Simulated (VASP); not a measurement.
# HfW2 (Fd-3m) in VASP: single point with PBEsol

Aim: the single point of HfW2 with PBEsol.

All numbers are computed with VASP 6.6.1; they aren't measurements. Logs are shortened: lines on timing, memory, paths and dates and some standing lists are left out, and cuts for length are marked.

### 1 The structure

It takes space group Fd-3m (No. 227, cubic). The conventional cell has a = 7.591 Å, b = 7.591 Å, c = 7.591 Å, α = 90.00°, β = 90.00°, γ = 90.00°. Hf (site symmetry -43m) is surrounded by 12 W at 3.15 Å and 4 Hf at 3.29 Å. W (site symmetry -3m) is surrounded by 6 W at 2.68 Å.

### 2 Single point, PBEsol

Input file INCAR:

```
SYSTEM = HfW2
PREC = Accurate ; ENCUT = 520
EDIFF = 1E-7 ; ISMEAR = -1
SIGMA = 0.1 ; LREAL = .FALSE.
LASPH = .TRUE. ; NELM = 60
ALGO = Normal ; ISIF = 2
LWAVE = .FALSE. ; LCHARG = .TRUE.
GGA = PS ; LELF = .TRUE.
LVHAR = .TRUE. ; NBANDS = 47
```

Input file KPOINTS:

```
regular mesh
0
G
  6 6 6
  0 0 0
```

Input file POSCAR:

```
HfW2
1.0
    0.0000000000      3.7955000000      3.7955000000
    3.7955000000      0.0000000000      3.7955000000
    3.7955000000      3.7955000000      0.0000000000
Hf W
2 4
Direct
    0.0000000000      0.0000000000      0.0000000000
    0.2500000000      0.2500000000      0.2500000000
    0.6250000000      0.6250000000      0.6250000000
    0.1250000000      0.6250000000      0.6250000000
    0.6250000000      0.6250000000      0.1250000000
    0.6250000000      0.1250000000      0.6250000000
```

Potentials or basis: VASP PAW PBE potentials, release 64 (Hf_pv, W_sv).

On the command line:

```sh
cat potpaw_PBE.64/Hf_pv/POTCAR potpaw_PBE.64/W_sv/POTCAR > POTCAR
mpirun -np 1 vasp_std > vasp.out
```

OUTCAR:

```text
SYSTEM = HfW2
   PREC = Accurate
   ENCUT = 520
   EDIFF = 1E-7
   ISMEAR = -1
   LREAL = .FALSE.
   LASPH = .TRUE.
   NELM = 60
   ISIF = 2
   GGA = PS

 ion  position               nearest neighbor table
   1  0.000  0.000  0.000-   3 3.15   5 3.15   6 3.15   3 3.15   4 3.15   5 3.15   3 3.15   4 3.15
                             6 3.15   4 3.15   5 3.15   6 3.15   2 3.29   2 3.29   2 3.29   2 3.29
   2  0.250  0.250  0.250-   4 3.15   5 3.15   6 3.15   3 3.15   4 3.15   6 3.15   3 3.15   4 3.15
                             5 3.15   3 3.15   5 3.15   6 3.15   1 3.29   1 3.29   1 3.29   1 3.29
   3  0.625  0.625  0.625-   4 2.68   5 2.68   6 2.68   5 2.68   6 2.68   4 2.68   1 3.15   2 3.15
                             1 3.15   2 3.15   1 3.15   2 3.15
   4  0.125  0.625  0.625-   3 2.68   5 2.68   6 2.68   3 2.68   5 2.68   6 2.68   2 3.15   1 3.15
                             1 3.15   2 3.15   2 3.15   1 3.15
   5  0.625  0.625  0.125-   3 2.68   3 2.68   4 2.68   6 2.68   6 2.68   4 2.68   1 3.15   2 3.15
                             1 3.15   2 3.15   1 3.15   2 3.15
   6  0.625  0.125  0.625-   3 2.68   5 2.68   3 2.68   4 2.68   5 2.68   4 2.68   2 3.15   1 3.15
                             2 3.15   2 3.15   1 3.15   1 3.15

  LATTYP: Found a face centered cubic cell.
 ALAT       =     7.5910000000

  Lattice vectors:

 A1 = (   0.0000000000,   3.7955000000,   3.7955000000)
 A2 = (   3.7955000000,   0.0000000000,   3.7955000000)
 A3 = (   3.7955000000,   3.7955000000,   0.0000000000)

Analysis of symmetry for initial positions (statically):
=====================================================================
 Subroutine PRICEL returns:
 Original cell was already a primitive cell.

 Routine SETGRP: Setting up the symmetry group for a
 face centered cubic supercell.

 Subroutine GETGRP returns: Found 48 space group operations
 (whereof 24 operations were pure point group operations)
 out of a pool of 48 trial point group operations.

The static configuration has the point symmetry T_d .
 The point group associated with its full space group is O_h .

Analysis of symmetry for dynamics (positions and initial velocities):
=====================================================================
 Subroutine PRICEL returns:
 Original cell was already a primitive cell.

 Routine SETGRP: Setting up the symmetry group for a
 face centered cubic supercell.

 Subroutine GETGRP returns: Found 48 space group operations
 (whereof 24 operations were pure point group operations)
 out of a pool of 48 trial point group operations.

The dynamic configuration has the point symmetry T_d .
 The point group associated with its full space group is O_h .

 Subroutine INISYM returns: Found 48 space group operations
 (whereof 24 operations are pure point group operations),
 and found     1 'primitive' translations

----------------------------------------------------------------------------------------

                                     Primitive cell

  volume of cell :     109.3546

  direct lattice vectors                    reciprocal lattice vectors
     0.000000000  3.795500000  3.795500000    -0.131734949  0.131734949  0.131734949
     3.795500000  0.000000000  3.795500000     0.131734949 -0.131734949  0.131734949
     3.795500000  3.795500000  0.000000000     0.131734949  0.131734949 -0.131734949

  length of vectors
     5.367647576  5.367647576  5.367647576     0.228171625  0.228171625  0.228171625

  position of ions in fractional coordinates (direct lattice)
     0.000000000  0.000000000  0.000000000
     0.250000000  0.250000000  0.250000000
     0.625000000  0.625000000  0.625000000
     0.125000000  0.625000000  0.625000000
     0.625000000  0.625000000  0.125000000
     0.625000000  0.125000000  0.625000000

  ion indices of the primitive-cell ions
   primitive index   ion index
                 1           1
                 2           2
                 3           3
                 4           4
                 5           5
                 6           6

----------------------------------------------------------------------------------------

 KPOINTS: regular mesh

Automatic generation of k-mesh.
 Grid dimensions read from file:
 generate k-points for:    6    6    6

 Generating k-lattice:

  Cartesian coordinates                     Fractional coordinates (reciprocal lattice)
    -0.021955825  0.021955825  0.021955825     0.166666667  0.000000000  0.000000000
     0.021955825 -0.021955825  0.021955825     0.000000000  0.166666667  0.000000000
     0.021955825  0.021955825 -0.021955825     0.000000000  0.000000000  0.166666667

  Length of vectors
     0.038028604  0.038028604  0.038028604

  Shift w.r.t. Gamma in fractional coordinates (k-lattice)
     0.000000000  0.000000000  0.000000000

 Subroutine IBZKPT returns following result:
 ===========================================

 Found     16 irreducible k-points:

 Following reciprocal coordinates:
            Coordinates               Weight
  0.000000  0.000000  0.000000      1.000000
  0.166667  0.000000  0.000000      8.000000
  0.333333  0.000000  0.000000      8.000000
  0.500000  0.000000  0.000000      4.000000
  0.166667  0.166667  0.000000      6.000000
  0.333333  0.166667  0.000000     24.000000
[... 8 lines left out ...]
 -0.333333  0.333333  0.166667     24.000000
 -0.333333  0.500000  0.166667     12.000000
   k-points           NKPTS =     16   k-points in BZ     NKDIM =     16   number of bands    NBANDS=     47
   number of dos      NEDOS =    301   number of ions     NIONS =      6
   total plane-waves  NPLWV =  64000
   dimension x,y,z NGX =    40 NGY =   40 NGZ =   40
   dimension x,y,z NGXF=    80 NGYF=   80 NGZF=   80
   ions per type =               2   4
   NGX,Y,Z   is equivalent  to a cutoff of  12.39, 12.39, 12.39 a.u.
   NGXF,Y,Z  is equivalent  to a cutoff of  24.78, 24.78, 24.78 a.u.
 SYSTEM =  HfW2
   PREC   = accura    normal or accurate (medium, high low for compatibility)
   ISTART =      0    job   : 0-new  1-cont  2-samecut
   ICHARG =      2    charge: 1-file 2-atom 10-const
   ISPIN  =      1    spin polarized calculation?
   LNONCOLLINEAR =      F non collinear calculations
   LSORBIT =      F    spin-orbit coupling
   LASPH  =      T    aspherical Exc in radial PAW
   ENCUT  =  520.0 eV  38.22 Ry    6.18 a.u.   9.98  9.98  9.98*2*pi/ulx,y,z
   NELM   =     60;   NELMIN=  2; NELMDL= -5     # of ELM steps
   EDIFF  = 0.1E-06   stopping-criterion for ELM
   LREAL  =      F    real-space projection
   EDIFFG = 0.1E-05   stopping-criterion for IOM
   NSW    =      0    number of steps for IOM
   IBRION =     -1    ionic relax: 0-MD 1-quasi-New 2-CG
   NFREE  =      0    steps in history (QN), initial steepest desc. (CG)
   ISIF   =      2    stress and relaxation
   ISYM   =      2    0-nonsym 1-usesym 2-fastsym
   POTIM  = 0.5000    time-step for ionic-motion
   TEBEG  =    0.0;   TEEND  =   0.0 temperature during run
   PSTRESS=    0.0 pullay stress
   NELECT =      76.0000    total number of electrons
   NUPDOWN=      -1.0000    fix difference up-down
   EMIN   =  10.00;   EMAX   =-10.00  energy-range for DOS
   EFERMI =   0.00;   METHOD = LEGACY
   ISMEAR =    -1;   SIGMA  =   0.10  broadening in eV -4-tet -1-fermi 0-gaus
   EFERMI_NEDOS =   21; number of points for ismear=-14 and -15
   IALGO  =     38    algorithm
   IMIX   =      4    mixing-type and parameters
     AMIX     =   0.40;   BMIX     =  1.00
     AMIX_MAG =   1.60;   BMIX_MAG =  1.00
  volume/ion in A,a.u.               =      18.23       122.99
  Fermi-wavevector in a.u.,A,eV,Ry     =   1.450108  2.740307 28.610513  2.102813
  Thomas-Fermi vector in A             =   2.567758
   LORBIT       =      0    0 simple, 1 ext, 2 COOP (PROOUT), +10 PAW based schemes
   GGA     = PS    functional components
   LHFCALC =     F    Hartree Fock is set to
   AEXX    =    0.0000 exact exchange contribution
   IVDW    =     0    specifies the selected vdW correction
   LEPSILON=     F    determine dielectric tensor
   LRPA    =     F    only Hartree local field effects (RPA)
 non-spin polarized calculation
  energy-cutoff  :      520.00
  volume of cell :      109.35
 maximum number of plane-waves:      2956
   NGX = 19   NGY = 19   NGZ = 19

 number of electron      75.9999997 magnetization

 Free energy of the ion-electron system (eV)
  ---------------------------------------------------
  ext. energy  EPLUGINS =         0.00000000
  ---------------------------------------------------
  free energy    TOTEN  =       -77.19529244 eV

  energy without entropy =      -77.09922374  energy(sigma->0) =      -77.14725809

 E-fermi :   7.9166     XC(G=0): -12.7292

 val. band max:        7.8888033131   @ k =   0.5000   0.3333   0.0000
 cond. band min:       7.9323399234   @ k =   0.3333   0.0000   0.0000
 fundamental gap:      0.0435366103
 Fermi energy:         7.9166080974

 k-point     1 :       0.0000    0.0000    0.0000
  band No.  band energies     occupation
      1     -65.6270      2.00000
      2     -65.4732      2.00000
      3     -65.4732      2.00000
      4     -65.4732      2.00000
      5     -30.9268      2.00000
      6     -30.1876      2.00000
[... 39 lines left out ...]
     46      10.3835      0.00000
     47      11.9158      0.00000

 k-point     2 :       0.1667    0.0000    0.0000
  band No.  band energies     occupation
      1     -65.6195      2.00000
      2     -65.4808      2.00000
      3     -65.4732      2.00000
      4     -65.4732      2.00000
      5     -30.8610      2.00000
      6     -30.1671      2.00000
[... 39 lines left out ...]
     46      10.4542      0.00000
     47      11.8871      0.00000

 k-point     3 :       0.3333    0.0000    0.0000
  band No.  band energies     occupation
      1     -65.6013      2.00000
      2     -65.4995      2.00000
      3     -65.4732      2.00000
      4     -65.4732      2.00000
      5     -30.7163      2.00000
      6     -30.1047      2.00000
[... 639 lines left out ...]
     46      11.1701      0.00000
     47      11.3404      0.00000

 k-point    16 :      -0.3333    0.5000    0.1667
  band No.  band energies     occupation
      1     -65.5505      2.00000
      2     -65.5505      2.00000
      3     -65.4732      2.00000
      4     -65.4732      2.00000
      5     -30.3103      2.00000
      6     -30.3103      2.00000
[... 39 lines left out ...]
     46      11.1266      0.00000
     47      11.4762      0.00000

------------------------ aborting loop because EDIFF is reached ----------------------------------------

  FORCE on cell =-STRESS in cart. coord.  units (eV):
  Direction    XX          YY          ZZ          XY          YZ          ZX
  --------------------------------------------------------------------------------------
  -------------------------------------------------------------------------------------
  Total       -3.0373961     -3.0373961     -3.0373961     -0.0000000      0.0000000      0.0000000
  in kB      -44.5015395    -44.5015395    -44.5015395     -0.0000000      0.0000000      0.0000000
  external PRESSURE =     -44.5015395 kB  Pullay stress =       0.0000000 kB

 VOLUME and BASIS-vectors are now :
 -----------------------------------------------------------------------------
  energy-cutoff  :      520.00
  volume of cell :      109.35
      direct lattice vectors                 reciprocal lattice vectors
     0.000000000  3.795500000  3.795500000    -0.131734949  0.131734949  0.131734949
     3.795500000  0.000000000  3.795500000     0.131734949 -0.131734949  0.131734949
     3.795500000  3.795500000  0.000000000     0.131734949  0.131734949 -0.131734949

 POSITION                                       TOTAL-FORCE (eV/Angst)
 -----------------------------------------------------------------------------------
      0.00000      0.00000      0.00000        -0.000000     -0.000000      0.000000
      1.89775      1.89775      1.89775         0.000000      0.000000     -0.000000
      4.74437      4.74437      4.74437        -0.000000     -0.000000     -0.000000
      4.74437      2.84662      2.84662        -0.000000     -0.000000     -0.000000
      2.84662      2.84662      4.74437        -0.000000     -0.000000     -0.000000
      2.84662      4.74437      2.84662         0.000000     -0.000000     -0.000000
 -----------------------------------------------------------------------------------
    total drift:                                0.000000      0.000000      0.000000

  FREE ENERGIE OF THE ION-ELECTRON SYSTEM (eV)
  ---------------------------------------------------
  free  energy   TOTEN  =       -77.1952924370 eV

  energy  without entropy=      -77.0992237356  energy(sigma->0) =      -77.14725809
```

Run time: 52 s. Hardware: 1 thread of Intel Xeon 6975P-C (Granite Rapids), shared host; peak memory 0.26 GiB.

Results:

- Free energy: -77.1953 eV
- Pressure: -4.5 GPa
- Band gap on the k mesh: none (metal or under the smearing width)

Levels at points of the mesh, in eV from the Fermi level:
| k point | band 34 | band 35 | band 36 | band 37 | band 38 | band 39 | band 40 | band 41 | band 42 | band 43 |
| --- | --- | --- | --- | --- | --- | --- | --- | --- | --- | --- |
| (0.00, 0.00, 0.00) | -0.52 | 0.12 | 0.12 | 0.12 | 1.24 | 1.24 | 1.24 | 1.87 | 1.87 | 2.39 |
| (0.50, 0.00, 0.00) | -1.27 | -1.27 | -1.22 | -1.07 | -1.07 | 1.58 | 1.58 | 1.85 | 1.85 | 1.86 |
| (0.50, 0.50, 0.00) | -1.43 | -1.36 | -1.36 | -1.22 | -1.22 | -0.36 | -0.36 | 1.72 | 1.72 | 2.33 |

Caveat: the PAW data sets were made with another functional, which shifts forces and pressure a little.
